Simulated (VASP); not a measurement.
# Cu3Rh (I4/mmm) in VASP: notebook

The runs below take Cu3Rh through single point, with PBEsol.

Program: VASP 6.6.1. These are calculated values, not measurements. Logs are shortened: lines on timing, memory, paths and dates and some standing lists are left out, and cuts for length are marked.

## Step 1: The cell of the first run

The structure is tetragonal, space group I4/mmm (No. 139). The conventional cell has a = 3.600 Å, b = 3.600 Å, c = 7.054 Å, α = 90.00°, β = 90.00°, γ = 90.00°. Rh (site symmetry 4/mmm) has 12 Cu at 2.52 to 2.55 Å within 3.3 Å. Cu (site symmetry 4/mmm) has 8 Cu at 2.52 Å and 4 Rh at 2.55 Å within 3.3 Å. Within 3.3 Å of Cu (site symmetry -4m2) lie 4 Rh at 2.52 Å and 8 Cu at 2.52 to 2.55 Å.

## Step 2: Single point, PBEsol (11.43 Å³/atom)

File INCAR:

```
PREC = Accurate
ENCUT = 520
EDIFF = 1E-6
ISMEAR = -1
SIGMA = 0.05
LREAL = F
LASPH = T
NELM = 100
ALGO = Fast
ISIF = 2
LWAVE = F
LCHARG = F
GGA = PS
NBANDS = 32
```

File KPOINTS:

```
Automatic mesh
0
Gamma
  10 10 10
```

File POSCAR:

```
Cu3Rh
1.0
   -1.7998789775      1.7998789775      3.5271251715
    1.7998789775     -1.7998789775      3.5271251715
    1.7998789775      1.7998789775     -3.5271251715
Rh Cu
1 3
Direct
    0.0000000000      0.0000000000      0.0000000000
    0.5000000000      0.5000000000      0.0000000000
    0.2500000000      0.7500000000      0.5000000000
    0.7500000000      0.2500000000      0.5000000000
```

Potentials or basis: VASP PAW PBE potentials, release 64 (Rh_pv, Cu).

The run is started by

```sh
$ cat potpaw_PBE.64/Rh_pv/POTCAR potpaw_PBE.64/Cu/POTCAR > POTCAR
$ mpirun -np 1 vasp_std > vasp.out
```

OUTCAR:

```text
PREC = Accurate
   ENCUT = 520
   EDIFF = 1E-6
   ISMEAR = -1
   LREAL = F
   LASPH = T
   NELM = 100
   ISIF = 2
   GGA = PS

 ion  position               nearest neighbor table
   1  0.000  0.000  0.000-   3 2.52   4 2.52   3 2.52   4 2.52   4 2.52   3 2.52   4 2.52   3 2.52
                             2 2.55   2 2.55   2 2.55   2 2.55
   2  0.500  0.500  0.000-   3 2.52   4 2.52   3 2.52   4 2.52   3 2.52   4 2.52   3 2.52   4 2.52
                             1 2.55   1 2.55   1 2.55   1 2.55
   3  0.250  0.750  0.500-   1 2.52   2 2.52   1 2.52   2 2.52   1 2.52   2 2.52   1 2.52   2 2.52
                             4 2.55   4 2.55   4 2.55   4 2.55
   4  0.750  0.250  0.500-   1 2.52   2 2.52   1 2.52   2 2.52   2 2.52   1 2.52   2 2.52   1 2.52
                             3 2.55   3 2.55   3 2.55   3 2.55

  LATTYP: Found a body centered tetragonal cell.
 ALAT       =     3.5997579550
 C/A-ratio  =     1.9596457404

  Lattice vectors:

 A1 = (  -1.7998789775,   1.7998789775,   3.5271251715)
 A2 = (   1.7998789775,  -1.7998789775,   3.5271251715)
 A3 = (   1.7998789775,   1.7998789775,  -3.5271251715)

Analysis of symmetry for initial positions (statically):
=====================================================================
 Subroutine PRICEL returns:
 Original cell was already a primitive cell.

 Routine SETGRP: Setting up the symmetry group for a
 body centered tetragonal supercell.

 Subroutine GETGRP returns: Found 16 space group operations
 (whereof 16 operations were pure point group operations)
 out of a pool of 16 trial point group operations.

The static configuration has the point symmetry D_4h.

Analysis of symmetry for dynamics (positions and initial velocities):
=====================================================================
 Subroutine PRICEL returns:
 Original cell was already a primitive cell.

 Routine SETGRP: Setting up the symmetry group for a
 body centered tetragonal supercell.

 Subroutine GETGRP returns: Found 16 space group operations
 (whereof 16 operations were pure point group operations)
 out of a pool of 16 trial point group operations.

The dynamic configuration has the point symmetry D_4h.

 Subroutine INISYM returns: Found 16 space group operations
 (whereof 16 operations are pure point group operations),
 and found     1 'primitive' translations

----------------------------------------------------------------------------------------

                                     Primitive cell

  volume of cell :      45.7054

  direct lattice vectors                    reciprocal lattice vectors
    -1.799878977  1.799878977  3.527125171     0.000000000  0.277796455  0.141758507
     1.799878977 -1.799878977  3.527125171     0.277796455  0.000000000  0.141758507
     1.799878977  1.799878977 -3.527125171     0.277796455  0.277796455  0.000000000

  length of vectors
     4.349682821  4.349682821  4.349682821     0.311875528  0.311875528  0.392863515

  position of ions in fractional coordinates (direct lattice)
     0.000000000  0.000000000  0.000000000
     0.500000000  0.500000000  0.000000000
     0.250000000  0.750000000  0.500000000
     0.750000000  0.250000000  0.500000000

  ion indices of the primitive-cell ions
   primitive index   ion index
                 1           1
                 2           2
                 3           3
                 4           4

----------------------------------------------------------------------------------------

 KPOINTS: Automatic mesh

Automatic generation of k-mesh.
 Grid dimensions read from file:
 generate k-points for:   10   10   10

 Generating k-lattice:

  Cartesian coordinates                     Fractional coordinates (reciprocal lattice)
     0.000000000  0.027779646  0.014175851     0.100000000  0.000000000 -0.000000000
     0.027779646  0.000000000  0.014175851     0.000000000  0.100000000 -0.000000000
     0.027779646  0.027779646  0.000000000     0.000000000  0.000000000  0.100000000

  Length of vectors
     0.031187553  0.031187553  0.039286351

  Shift w.r.t. Gamma in fractional coordinates (k-lattice)
     0.000000000  0.000000000  0.000000000

 Subroutine IBZKPT returns following result:
 ===========================================

 Found    102 irreducible k-points:

 Following reciprocal coordinates:
            Coordinates               Weight
  0.000000  0.000000  0.000000      1.000000
  0.100000  0.000000 -0.000000      8.000000
  0.200000  0.000000 -0.000000      8.000000
  0.300000  0.000000  0.000000      8.000000
  0.400000  0.000000  0.000000      8.000000
  0.500000  0.000000  0.000000      4.000000
[... 16 lines left out ...]
  0.300000  0.300000  0.000000      8.000000
  0.400000  0.300000  0.000000     16.000000
 [... further k-points ...]
   k-points           NKPTS =    102   k-points in BZ     NKDIM =    102   number of bands    NBANDS=     32
   number of dos      NEDOS =    301   number of ions     NIONS =      4
   total plane-waves  NPLWV =  32768
   dimension x,y,z NGX =    32 NGY =   32 NGZ =   32
   dimension x,y,z NGXF=    64 NGYF=   64 NGZF=   64
   ions per type =               1   3
   NGX,Y,Z   is equivalent  to a cutoff of  12.23, 12.23, 12.23 a.u.
   NGXF,Y,Z  is equivalent  to a cutoff of  24.46, 24.46, 24.46 a.u.
 SYSTEM =  unknown system
   PREC   = accura    normal or accurate (medium, high low for compatibility)
   ISTART =      0    job   : 0-new  1-cont  2-samecut
   ICHARG =      2    charge: 1-file 2-atom 10-const
   ISPIN  =      1    spin polarized calculation?
   LNONCOLLINEAR =      F non collinear calculations
   LSORBIT =      F    spin-orbit coupling
   LASPH  =      T    aspherical Exc in radial PAW
   ENCUT  =  520.0 eV  38.22 Ry    6.18 a.u.   8.09  8.09  8.09*2*pi/ulx,y,z
   NELM   =    100;   NELMIN=  2; NELMDL= -5     # of ELM steps
   EDIFF  = 0.1E-05   stopping-criterion for ELM
   LREAL  =      F    real-space projection
   EDIFFG = 0.1E-04   stopping-criterion for IOM
   NSW    =      0    number of steps for IOM
   IBRION =     -1    ionic relax: 0-MD 1-quasi-New 2-CG
   NFREE  =      0    steps in history (QN), initial steepest desc. (CG)
   ISIF   =      2    stress and relaxation
   ISYM   =      2    0-nonsym 1-usesym 2-fastsym
   POTIM  = 0.5000    time-step for ionic-motion
   TEBEG  =    0.0;   TEEND  =   0.0 temperature during run
   PSTRESS=    0.0 pullay stress
   NELECT =      48.0000    total number of electrons
   NUPDOWN=      -1.0000    fix difference up-down
   EMIN   =  10.00;   EMAX   =-10.00  energy-range for DOS
   EFERMI =   0.00;   METHOD = LEGACY
   ISMEAR =    -1;   SIGMA  =   0.05  broadening in eV -4-tet -1-fermi 0-gaus
   EFERMI_NEDOS =   21; number of points for ismear=-14 and -15
   IALGO  =     68    algorithm
   IMIX   =      4    mixing-type and parameters
     AMIX     =   0.40;   BMIX     =  1.00
     AMIX_MAG =   1.60;   BMIX_MAG =  1.00
  volume/ion in A,a.u.               =      11.43        77.11
  Fermi-wavevector in a.u.,A,eV,Ry     =   1.664049  3.144596 37.675332  2.769059
  Thomas-Fermi vector in A             =   2.750660
   LORBIT       =      0    0 simple, 1 ext, 2 COOP (PROOUT), +10 PAW based schemes
   GGA     = PS    functional components
   LHFCALC =     F    Hartree Fock is set to
   AEXX    =    0.0000 exact exchange contribution
   IVDW    =     0    specifies the selected vdW correction
   LEPSILON=     F    determine dielectric tensor
   LRPA    =     F    only Hartree local field effects (RPA)
 non-spin polarized calculation
 RMM-DIIS sequential band-by-band and
  energy-cutoff  :      520.00
  volume of cell :       45.71
 maximum number of plane-waves:      1247
   NGX = 17   NGY = 17   NGZ = 17

 number of electron      47.9999983 magnetization

 Free energy of the ion-electron system (eV)
  ---------------------------------------------------
  ext. energy  EPLUGINS =         0.00000000
  ---------------------------------------------------
  free energy    TOTEN  =       -20.75041856 eV

  energy without entropy =      -20.72850640  energy(sigma->0) =      -20.73946248

 E-fermi :   9.2998     XC(G=0): -13.7088

 val. band max:        9.2991516425   @ k =   0.5000   0.5000   0.0000
 cond. band min:       9.3000100379   @ k =   0.4000   0.4000   0.1000
 fundamental gap:      0.0008583954
 Fermi energy:         9.2998134632

 k-point     1 :       0.0000    0.0000    0.0000
  band No.  band energies     occupation
      1     -36.5610      2.00000
      2     -36.5610      2.00000
      3     -36.4109      2.00000
      4       0.0352      2.00000
      5       3.9463      2.00000
      6       4.4670      2.00000
[... 24 lines left out ...]
     31      18.5955      0.00000
     32      19.2777      0.00000

 k-point     2 :       0.1000    0.0000   -0.0000
  band No.  band energies     occupation
      1     -36.5627      2.00000
      2     -36.5610      2.00000
      3     -36.4110      2.00000
      4       0.1996      2.00000
      5       4.0214      2.00000
      6       4.5249      2.00000
[... 24 lines left out ...]
     31      19.5238      0.00000
     32      20.1111      0.00000

 k-point     3 :       0.2000    0.0000   -0.0000
  band No.  band energies     occupation
      1     -36.5670      2.00000
      2     -36.5610      2.00000
      3     -36.4111      2.00000
      4       0.6802      2.00000
      5       4.2318      2.00000
      6       4.6953      2.00000
[... 24 lines left out ...]
     31      20.0726      0.00000
     32      20.7129      0.00000

 k-point     4 :       0.3000    0.0000    0.0000
  band No.  band energies     occupation
      1     -36.5723      2.00000
      2     -36.5610      2.00000
      3     -36.4114      2.00000
      4       1.4366      2.00000
      5       4.5312      2.00000
      6       4.6710      2.00000
[... 654 lines left out ...]
     31      19.5355      0.00000
     32      22.2486      0.00000

 k-point    23 :       0.3000    0.3000    0.0000
  band No.  band energies     occupation
      1     -36.5715      2.00000
      2     -36.5708      2.00000
      3     -36.4114      2.00000
      4       2.8583      2.00000
      5       4.3381      2.00000
      6       4.4093      2.00000
[... 24 lines left out ...]
     31      21.3315      0.00000
     32      23.8382      0.00000

 k-point    24 :       0.4000    0.3000    0.0000
  band No.  band energies     occupation
      1     -36.5751      2.00000
      2     -36.5707      2.00000
      3     -36.4110      2.00000
      4       3.3607      2.00000
      5       4.0427      2.00000
      6       4.4317      2.00000
[... 24 lines left out ...]
     31      20.1192      0.00000
     32      23.9833      0.00000

 [... further k-points ...]
[... 5 lines left out ...]
  --------------------------------------------------------------------------------------
  -------------------------------------------------------------------------------------
  Total        3.2504206      3.2504206      3.1419671      0.0000000     -0.0000000      0.0000000
  in kB      113.9416954    113.9416954    110.1399178      0.0000000     -0.0000000      0.0000000
  external PRESSURE =     112.6744362 kB  Pullay stress =       0.0000000 kB

 VOLUME and BASIS-vectors are now :
 -----------------------------------------------------------------------------
  energy-cutoff  :      520.00
  volume of cell :       45.71
      direct lattice vectors                 reciprocal lattice vectors
    -1.799878977  1.799878977  3.527125171     0.000000000  0.277796455  0.141758507
     1.799878977 -1.799878977  3.527125171     0.277796455  0.000000000  0.141758507
     1.799878977  1.799878977 -3.527125171     0.277796455  0.277796455  0.000000000

 POSITION                                       TOTAL-FORCE (eV/Angst)
 -----------------------------------------------------------------------------------
      0.00000      0.00000      0.00000        -0.000000      0.000000     -0.000000
      0.00000      0.00000      3.52713        -0.000000      0.000000     -0.000000
      1.79988     -0.00000      1.76356        -0.000000      0.000000     -0.000000
     -0.00000      1.79988      1.76356         0.000000     -0.000000      0.000000
 -----------------------------------------------------------------------------------
    total drift:                               -0.000000     -0.000000     -0.000000

  FREE ENERGIE OF THE ION-ELECTRON SYSTEM (eV)
  ---------------------------------------------------
  free  energy   TOTEN  =       -20.7504185558 eV

  energy  without entropy=      -20.7285064022  energy(sigma->0) =      -20.73946248
```

Wall time 4.8 min (1 thread of Intel Xeon 8259CL, shared host); peak memory 0.27 GiB.

Results:

- Free energy: -20.7504 eV
- Pressure: 11.3 GPa
- Band gap on the k mesh: zero (bands 24 and 25 overlap by 0.48 eV)

Caveat: the cell stands under pressure; the PAW data sets were made with another functional, which shifts forces and pressure a little.

## Step 3: Single point, PBEsol (11.67 Å³/atom)

This run uses another cell than the first one, of 11.67 Å³/atom.

File INCAR:

```
PREC = Accurate
ENCUT = 520
EDIFF = 1E-6
ISMEAR = -1
SIGMA = 0.05
LREAL = False
LASPH = True
NELM = 80
ALGO = Fast
ISIF = 2
LWAVE = False
LCHARG = True
GGA = PS
LELF = True
LVHAR = True
NBANDS = 32
```

KPOINTS is that of step 2.

File POSCAR:

```
Cu3Rh
1.0
   -1.8125545991      1.8125545991      3.5519648995
    1.8125545991     -1.8125545991      3.5519648995
    1.8125545991      1.8125545991     -3.5519648995
Rh Cu
1 3
Direct
    0.0000000000      0.0000000000      0.0000000000
    0.5000000000      0.5000000000      0.0000000000
    0.2500000000      0.7500000000      0.5000000000
    0.7500000000      0.2500000000      0.5000000000
```

Potentials or basis: VASP PAW PBE potentials, release 64 (Rh_pv, Cu).

The run is started by

```sh
$ cat potpaw_PBE.64/Rh_pv/POTCAR potpaw_PBE.64/Cu/POTCAR > POTCAR
$ mpirun -np 1 vasp_std > vasp.out
```

OUTCAR:

```text
PREC = Accurate
   ENCUT = 520
   EDIFF = 1E-6
   ISMEAR = -1
   LREAL = False
   LASPH = True
   NELM = 80
   ISIF = 2
   GGA = PS

 ion  position               nearest neighbor table
   1  0.000  0.000  0.000-   4 2.54   3 2.54   3 2.54   4 2.54   3 2.54   4 2.54   4 2.54   3 2.54
                             2 2.56   2 2.56   2 2.56   2 2.56
   2  0.500  0.500  0.000-   3 2.54   4 2.54   3 2.54   4 2.54   3 2.54   4 2.54   3 2.54   4 2.54
                             1 2.56   1 2.56   1 2.56   1 2.56
   3  0.250  0.750  0.500-   1 2.54   2 2.54   1 2.54   2 2.54   1 2.54   2 2.54   1 2.54   2 2.54
                             4 2.56   4 2.56   4 2.56   4 2.56
   4  0.750  0.250  0.500-   2 2.54   1 2.54   1 2.54   2 2.54   1 2.54   2 2.54   2 2.54   1 2.54
                             3 2.56   3 2.56   3 2.56   3 2.56

  LATTYP: Found a body centered tetragonal cell.
 ALAT       =     3.6251091982
 C/A-ratio  =     1.9596457405

  Lattice vectors:

 A1 = (  -1.8125545991,   1.8125545991,   3.5519648995)
 A2 = (   1.8125545991,  -1.8125545991,   3.5519648995)
 A3 = (   1.8125545991,   1.8125545991,  -3.5519648995)

Analysis of symmetry for initial positions (statically):
=====================================================================
[... 173 lines left out ...]
  free energy    TOTEN  =       -20.80332799 eV

  energy without entropy =      -20.78092866  energy(sigma->0) =      -20.79212833

 E-fermi :   8.9864     XC(G=0): -13.5790

 val. band max:        8.9860273772   @ k =  -0.1000   0.1000   0.0000
 cond. band min:       8.9896260915   @ k =   0.1000   0.1000   0.0000
 fundamental gap:      0.0035987143
 Fermi energy:         8.9863697642

 k-point     1 :       0.0000    0.0000    0.0000
  band No.  band energies     occupation
      1     -36.8325      2.00000
      2     -36.8325      2.00000
      3     -36.6827      2.00000
      4      -0.1114      2.00000
      5       3.7889      2.00000
      6       4.2945      2.00000
[... 829 lines left out ...]
     31      19.6401      0.00000
     32      23.5025      0.00000

 [... further k-points ...]
[... 5 lines left out ...]
  --------------------------------------------------------------------------------------
  -------------------------------------------------------------------------------------
  Total        1.8493686      1.8493686      1.7344981      0.0000000     -0.0000000      0.0000000
  in kB       63.4779954     63.4779954     59.5351632      0.0000000     -0.0000000      0.0000000
  external PRESSURE =      62.1637180 kB  Pullay stress =       0.0000000 kB

 VOLUME and BASIS-vectors are now :
 -----------------------------------------------------------------------------
  energy-cutoff  :      520.00
  volume of cell :       46.68
      direct lattice vectors                 reciprocal lattice vectors
    -1.812554599  1.812554599  3.551964900     0.000000000  0.275853759  0.140767157
     1.812554599 -1.812554599  3.551964900     0.275853759  0.000000000  0.140767157
     1.812554599  1.812554599 -3.551964900     0.275853759  0.275853759  0.000000000

 POSITION                                       TOTAL-FORCE (eV/Angst)
 -----------------------------------------------------------------------------------
      0.00000      0.00000      0.00000        -0.000000      0.000000     -0.000000
      0.00000      0.00000      3.55196        -0.000000      0.000000     -0.000000
      1.81255      0.00000      1.77598        -0.000000      0.000000      0.000000
      0.00000      1.81255      1.77598         0.000000     -0.000000     -0.000000
 -----------------------------------------------------------------------------------
    total drift:                               -0.000000      0.000000      0.000000

  FREE ENERGIE OF THE ION-ELECTRON SYSTEM (eV)
  ---------------------------------------------------
  free  energy   TOTEN  =       -20.8033279887 eV

  energy  without entropy=      -20.7809286631  energy(sigma->0) =      -20.79212833
```

OSZICAR:

```text
N       E                     dE             d eps       ncg     rms          rms(c)
DAV:   1     0.428152778963E+03    0.42815E+03   -0.23064E+04  7400   0.251E+03
DAV:   2     0.117299681931E+02   -0.41642E+03   -0.39476E+03  6560   0.472E+02
DAV:   3    -0.245463568287E+02   -0.36276E+02   -0.32611E+02  7568   0.169E+02
DAV:   4    -0.254479328978E+02   -0.90158E+00   -0.89771E+00  9712   0.315E+01
DAV:   5    -0.254628036588E+02   -0.14871E-01   -0.14869E-01  9720   0.336E+00    0.217E+01
RMM:   6    -0.282046527680E+02   -0.27418E+01   -0.52411E+01  7531   0.947E+01    0.197E+01
RMM:   7    -0.209152060292E+02    0.72894E+01   -0.13826E+01  7243   0.510E+01    0.260E+00
RMM:   8    -0.208288825201E+02    0.86324E-01   -0.67388E-01  7347   0.109E+01    0.176E+00
RMM:   9    -0.208240599495E+02    0.48226E-02   -0.17348E-01  7472   0.489E+00    0.135E+00
RMM:  10    -0.208040327247E+02    0.20027E-01   -0.49889E-02  7686   0.296E+00    0.451E-01
RMM:  11    -0.208032126706E+02    0.82005E-03   -0.17547E-02  8157   0.108E+00    0.199E-01
RMM:  12    -0.208031240612E+02    0.88609E-04   -0.43789E-03  7965   0.825E-01    0.584E-02
RMM:  13    -0.208033222035E+02   -0.19814E-03   -0.21058E-03  9202   0.292E-01    0.459E-02
RMM:  14    -0.208033147683E+02    0.74353E-05   -0.22618E-04  8443   0.161E-01    0.119E-02
RMM:  15    -0.208033276645E+02   -0.12896E-04   -0.11411E-04  9126   0.665E-02    0.126E-02
RMM:  16    -0.208033278419E+02   -0.17741E-06   -0.13701E-05  7408   0.382E-02    0.348E-03
RMM:  17    -0.208033279887E+02   -0.14684E-06   -0.53443E-06  5403   0.161E-02
   1 F= -.20803328E+02 E0= -.20792128E+02  d E =-.223993E-01
```

Run time: 7.1 min. Hardware: 1 thread of Intel Xeon 8259CL, shared host; peak memory 0.3 GiB.

Results:

- Free energy: -20.8033 eV
- Pressure: 6.2 GPa
- Band gap on the k mesh: zero (bands 24 and 25 overlap by 0.42 eV)

Caveat: the cell stands under pressure; the PAW data sets were made with another functional, which shifts forces and pressure a little.

[end of part 1 of 3]
